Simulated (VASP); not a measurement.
# ScIn3 (P1) in VASP: single point with PBEsol

Aim: the single point of ScIn3 with PBEsol.

Program: VASP 6.6.1. These are calculated values, not measurements. Logs are shortened: lines on timing, memory, paths and dates and some standing lists are left out, and cuts for length are marked.

### Step 1. The cell of the first run

The typed cell holds 4 atoms: a = 4.546 Å, b = 4.546 Å, c = 4.452 Å, α = 89.92°, β = 89.18°, γ = 90.05°.

### Step 2. Single point, PBEsol

INCAR reads:

```
SYSTEM = ScIn3
ALGO = Normal
EDIFF = 1E-6
ENCUT = 500
GGA = PS
GGA_COMPAT = .FALSE.
ISIF = 2
ISMEAR = 0
LASPH = .TRUE.
LCHARG = .TRUE.
LELF = .TRUE.
LREAL = .FALSE.
LVHAR = .TRUE.
LWAVE = .FALSE.
NBANDS = 33
NELM = 120
PREC = Accurate
SIGMA = 0.1
```

KPOINTS reads:

```
k-points
0
G
  4 4 4
  0 0 0
```

POSCAR reads:

```
ScIn3
1.0
    4.5463179684     -0.0021114007      0.0323075132
   -0.0021114007      4.5458785124      0.0032000848
    0.0323075132      0.0032000848      4.4517762868
Sc In
1 3
Direct
    0.0021472359     -0.0080305712     -0.0123052445
   -0.0154586327      0.4649842618      0.4749990734
    0.5009746505      0.0196734335      0.5174657775
    0.5098865394      0.4638449140     -0.0483957215
```

Potentials or basis: VASP PAW PBE potentials, release 64 (Sc_sv, In_d).

On the command line:

```sh
> cat potpaw_PBE.64/Sc_sv/POTCAR potpaw_PBE.64/In_d/POTCAR > POTCAR
> mpirun -np 1 vasp_std > vasp.out
```

OUTCAR:

```text
SYSTEM = ScIn3
   EDIFF = 1E-6
   ENCUT = 500
   GGA = PS
   ISIF = 2
   ISMEAR = 0
   LASPH = .TRUE.
   LREAL = .FALSE.
   NELM = 120
   PREC = Accurate

 ion  position               nearest neighbor table
   1  0.002  0.992  0.988-   2 3.06   3 3.07   4 3.11   3 3.12   2 3.14   4 3.15   2 3.23   3 3.26
                             4 3.29   3 3.30   2 3.31   4 3.33
   2  0.985  0.465  0.475-   3 2.99   4 3.00   1 3.06   3 3.11   1 3.14   4 3.20   4 3.22   1 3.23
                             4 3.31   1 3.31   3 3.35   3 3.45
   3  0.501  0.020  0.517-   4 2.80   2 2.99   1 3.07   2 3.11   1 3.12   4 3.18   4 3.23   1 3.26
                             1 3.30   2 3.35   2 3.45   4 3.57
   4  0.510  0.464  0.952-   3 2.80   2 3.00   1 3.11   1 3.15   3 3.18   2 3.20   2 3.22   3 3.23
                             1 3.29   2 3.31   1 3.33   3 3.57

  LATTYP: Found a triclinic cell.
 ALAT       =     7.7890106461
 B/A-ratio  =     0.5836274125
 C/A-ratio  =     0.5715609939
 COS(alpha) =     0.0014193773
 COS(beta)  =     0.5640060469
 COS(gamma) =     0.5849779279

  Lattice vectors:

 A1 = (   4.5161218559,  -4.5511899979,  -4.4226688584)
 A2 = (   0.0021114007,  -4.5458785124,  -0.0032000848)
 A3 = (  -0.0323075132,  -0.0032000848,  -4.4517762868)

Analysis of symmetry for initial positions (statically):
=====================================================================
 Subroutine PRICEL returns:
 Original cell was already a primitive cell.

 Routine SETGRP: Setting up the symmetry group for a
 triclinic supercell.

 Subroutine GETGRP returns: Found  1 space group operations
 (whereof  1 operations were pure point group operations)
 out of a pool of  2 trial point group operations.

The static configuration has the point symmetry C_1 .

Analysis of symmetry for dynamics (positions and initial velocities):
=====================================================================
 Subroutine PRICEL returns:
 Original cell was already a primitive cell.

 Routine SETGRP: Setting up the symmetry group for a
 triclinic supercell.

 Subroutine GETGRP returns: Found  1 space group operations
 (whereof  1 operations were pure point group operations)
 out of a pool of  2 trial point group operations.

The dynamic configuration has the point symmetry C_1 .

 Subroutine INISYM returns: Found  1 space group operations
 (whereof  1 operations are pure point group operations),
 and found     1 'primitive' translations

----------------------------------------------------------------------------------------

                                     Primitive cell

  volume of cell :      92.0001

  direct lattice vectors                    reciprocal lattice vectors
     4.546317968 -0.002111401  0.032307513     0.219969611  0.000103292 -0.001596442
    -0.002111401  4.545878512  0.003200085     0.000103292  0.219979642 -0.000158878
     0.032307513  0.003200085  4.451776287    -0.001596442 -0.000158878  0.224641137

  length of vectors
     4.546433251  4.545880129  4.451894667     0.219975428  0.219979723  0.224646865

  position of ions in fractional coordinates (direct lattice)
     0.002147236  0.991969429  0.987694756
     0.984541367  0.464984262  0.474999073
     0.500974650  0.019673434  0.517465778
     0.509886539  0.463844914  0.951604278

  ion indices of the primitive-cell ions
   primitive index   ion index
                 1           1
                 2           2
                 3           3
                 4           4

----------------------------------------------------------------------------------------

 KPOINTS: k-points

Automatic generation of k-mesh.
 Grid dimensions read from file:
 generate k-points for:    4    4    4

 Generating k-lattice:

  Cartesian coordinates                     Fractional coordinates (reciprocal lattice)
     0.054992403  0.000025823 -0.000399110     0.250000000  0.000000000  0.000000000
     0.000025823  0.054994910 -0.000039720     0.000000000  0.250000000 -0.000000000
    -0.000399110 -0.000039720  0.056160284     0.000000000 -0.000000000  0.250000000

  Length of vectors
     0.054993857  0.054994931  0.056161716

  Shift w.r.t. Gamma in fractional coordinates (k-lattice)
     0.000000000  0.000000000  0.000000000

 Subroutine IBZKPT returns following result:
 ===========================================

 Found     36 irreducible k-points:

 Following reciprocal coordinates:
            Coordinates               Weight
  0.000000  0.000000  0.000000      1.000000
  0.250000  0.000000  0.000000      2.000000
  0.500000  0.000000  0.000000      1.000000
  0.000000  0.250000  0.000000      2.000000
  0.250000  0.250000  0.000000      2.000000
  0.500000  0.250000  0.000000      2.000000
[... 16 lines left out ...]
 -0.000000 -0.250000  0.250000      2.000000
  0.250000 -0.250000  0.250000      2.000000
 [... further k-points ...]
   k-points           NKPTS =     36   k-points in BZ     NKDIM =     36   number of bands    NBANDS=     33
   number of dos      NEDOS =    301   number of ions     NIONS =      4
   total plane-waves  NPLWV =  41472
   dimension x,y,z NGX =    36 NGY =   36 NGZ =   32
   dimension x,y,z NGXF=    72 NGYF=   72 NGZF=   64
   ions per type =               1   3
   NGX,Y,Z   is equivalent  to a cutoff of  13.16, 13.17, 11.95 a.u.
   NGXF,Y,Z  is equivalent  to a cutoff of  26.33, 26.33, 23.90 a.u.
 SYSTEM =  ScIn3
   PREC   = accura    normal or accurate (medium, high low for compatibility)
   ISTART =      0    job   : 0-new  1-cont  2-samecut
   ICHARG =      2    charge: 1-file 2-atom 10-const
   ISPIN  =      1    spin polarized calculation?
   LNONCOLLINEAR =      F non collinear calculations
   LSORBIT =      F    spin-orbit coupling
   LASPH  =      T    aspherical Exc in radial PAW
   ENCUT  =  500.0 eV  36.75 Ry    6.06 a.u.   8.29  8.29  8.12*2*pi/ulx,y,z
   NELM   =    120;   NELMIN=  2; NELMDL= -5     # of ELM steps
   EDIFF  = 0.1E-05   stopping-criterion for ELM
   LREAL  =      F    real-space projection
   EDIFFG = 0.1E-04   stopping-criterion for IOM
   NSW    =      0    number of steps for IOM
   IBRION =     -1    ionic relax: 0-MD 1-quasi-New 2-CG
   NFREE  =      0    steps in history (QN), initial steepest desc. (CG)
   ISIF   =      2    stress and relaxation
   ISYM   =      2    0-nonsym 1-usesym 2-fastsym
   POTIM  = 0.5000    time-step for ionic-motion
   TEBEG  =    0.0;   TEEND  =   0.0 temperature during run
   PSTRESS=    0.0 pullay stress
   NELECT =      50.0000    total number of electrons
   NUPDOWN=      -1.0000    fix difference up-down
   EMIN   =  10.00;   EMAX   =-10.00  energy-range for DOS
   EFERMI =   0.00;   METHOD = LEGACY
   ISMEAR =     0;   SIGMA  =   0.10  broadening in eV -4-tet -1-fermi 0-gaus
   EFERMI_NEDOS =   21; number of points for ismear=-14 and -15
   IALGO  =     38    algorithm
   IMIX   =      4    mixing-type and parameters
     AMIX     =   0.40;   BMIX     =  1.00
     AMIX_MAG =   1.60;   BMIX_MAG =  1.00
  volume/ion in A,a.u.               =      23.00       155.21
  Fermi-wavevector in a.u.,A,eV,Ry     =   1.335987  2.524648 24.284495  1.784860
  Thomas-Fermi vector in A             =   2.464648
   LORBIT       =      0    0 simple, 1 ext, 2 COOP (PROOUT), +10 PAW based schemes
   GGA     = PS    functional components
   LHFCALC =     F    Hartree Fock is set to
   AEXX    =    0.0000 exact exchange contribution
   IVDW    =     0    specifies the selected vdW correction
   LEPSILON=     F    determine dielectric tensor
   LRPA    =     F    only Hartree local field effects (RPA)
 non-spin polarized calculation
 Gauss-broadening in eV      SIGMA  =   0.10
  energy-cutoff  :      500.00
  volume of cell :       92.00
 maximum number of plane-waves:      2352
 NGX is ok and might be reduce to    36
   NGX = 17   NGY = 17   NGZ = 17

 number of electron      49.9999998 magnetization

 Free energy of the ion-electron system (eV)
  ---------------------------------------------------
  ext. energy  EPLUGINS =         0.00000000
  ---------------------------------------------------
  free energy    TOTEN  =       -16.74441829 eV

  energy without entropy =      -16.73076121  energy(sigma->0) =      -16.73758975

 E-fermi :   7.8004     XC(G=0): -10.8256

 val. band max:        7.7990763849   @ k =   0.5000   0.0000   0.2500
 cond. band min:       7.8074100453   @ k =  -0.0000   0.2500   0.5000
 fundamental gap:      0.0083336603
 Fermi energy:         7.8003986018

 k-point     1 :       0.0000    0.0000    0.0000
  band No.  band energies     occupation
      1     -42.0725      2.00000
      2     -20.8112      2.00000
      3     -20.8052      2.00000
      4     -20.7884      2.00000
      5      -7.2552      2.00000
      6      -7.1931      2.00000
[... 25 lines left out ...]
     32      12.1272      0.00000
     33      12.2080      0.00000

 k-point     2 :       0.2500    0.0000    0.0000
  band No.  band energies     occupation
      1     -42.0724      2.00000
      2     -20.8151      2.00000
      3     -20.8054      2.00000
      4     -20.7888      2.00000
      5      -7.2374      2.00000
      6      -7.1361      2.00000
[... 25 lines left out ...]
     32      11.8676      0.00000
     33      12.0006      0.00000

 k-point     3 :       0.5000    0.0000    0.0000
  band No.  band energies     occupation
      1     -42.0723      2.00000
      2     -20.8191      2.00000
      3     -20.8055      2.00000
      4     -20.7892      2.00000
      5      -7.2222      2.00000
      6      -7.0575      2.00000
[... 25 lines left out ...]
     32      10.8062      0.00000
     33      10.9345      0.00000

 k-point     4 :       0.0000    0.2500    0.0000
  band No.  band energies     occupation
      1     -42.0724      2.00000
      2     -20.8116      2.00000
      3     -20.8091      2.00000
      4     -20.7885      2.00000
      5      -7.2029      2.00000
      6      -7.1656      2.00000
[... 673 lines left out ...]
     32      12.3846      0.00000
     33      12.6013      0.00000

 k-point    23 :      -0.0000   -0.2500    0.2500
  band No.  band energies     occupation
      1     -42.0722      2.00000
      2     -20.8121      2.00000
      3     -20.8088      2.00000
      4     -20.7929      2.00000
      5      -7.1950      2.00000
      6      -7.1202      2.00000
[... 25 lines left out ...]
     32      12.1623      0.00000
     33      12.5982      0.00000

 k-point    24 :       0.2500   -0.2500    0.2500
  band No.  band energies     occupation
      1     -42.0721      2.00000
      2     -20.8152      2.00000
      3     -20.8086      2.00000
      4     -20.7926      2.00000
      5      -7.1974      2.00000
      6      -7.1035      2.00000
[... 25 lines left out ...]
     32      12.4187      0.00000
     33      12.7148      0.00000

 [... further k-points ...]

------------------------ aborting loop because EDIFF is reached ----------------------------------------

  FORCE on cell =-STRESS in cart. coord.  units (eV):
  Direction    XX          YY          ZZ          XY          YZ          ZX
  --------------------------------------------------------------------------------------
  -------------------------------------------------------------------------------------
  Total       -0.5269860     -0.2335569      0.3695153      0.1777196      0.9679463     -0.3708965
  in kB       -9.1774362     -4.0673828      6.4350915      3.0949788     16.8567411     -6.4591461
  external PRESSURE =      -2.2699092 kB  Pullay stress =       0.0000000 kB

 VOLUME and BASIS-vectors are now :
 -----------------------------------------------------------------------------
  energy-cutoff  :      500.00
  volume of cell :       92.00
      direct lattice vectors                 reciprocal lattice vectors
     4.546317968 -0.002111401  0.032307513     0.219969611  0.000103292 -0.001596442
    -0.002111401  4.545878512  0.003200085     0.000103292  0.219979642 -0.000158878
     0.032307513  0.003200085  4.451776287    -0.001596442 -0.000158878  0.224641137

 POSITION                                       TOTAL-FORCE (eV/Angst)
 -----------------------------------------------------------------------------------
      0.03958      4.51253      4.40024         0.047974     -0.549312      0.158678
      4.49040      2.11320      2.14789         0.429426      0.751412     -0.222223
      2.29427      0.09003      2.31989        -0.178504     -1.188763     -0.958139
      2.34787      2.11055      4.25429        -0.298895      0.986664      1.021685
 -----------------------------------------------------------------------------------
    total drift:                                0.000153     -0.000256     -0.000145

  FREE ENERGIE OF THE ION-ELECTRON SYSTEM (eV)
  ---------------------------------------------------
  free  energy   TOTEN  =       -16.7444182945 eV

  energy  without entropy=      -16.7307612145  energy(sigma->0) =      -16.73758975
```

Wall time 2.2 min (1 thread of Intel Xeon 8481C, shared host); peak memory 0.24 GiB.

Results:

- Free energy: -16.7444 eV
- Pressure: -0.2 GPa
- Largest force: 1.537 eV/Å
- Band gap on the k mesh: zero (bands 25 and 26 overlap by 2.81 eV)

Forces in eV/Å, atoms in the order of the input:
```
Sc   0.048 -0.549  0.159
In   0.429  0.751 -0.222
In  -0.179 -1.189 -0.958
In  -0.299  0.987  1.022
```

Stress tensor (GPa, compression positive):
```
-0.92  0.31 -0.65
 0.31 -0.41  1.69
-0.65  1.69  0.64
```

Caveat: the PAW data sets were made with another functional, which shifts forces and pressure a little; spin-orbit coupling is left out, which moves the levels of the heavy elements.
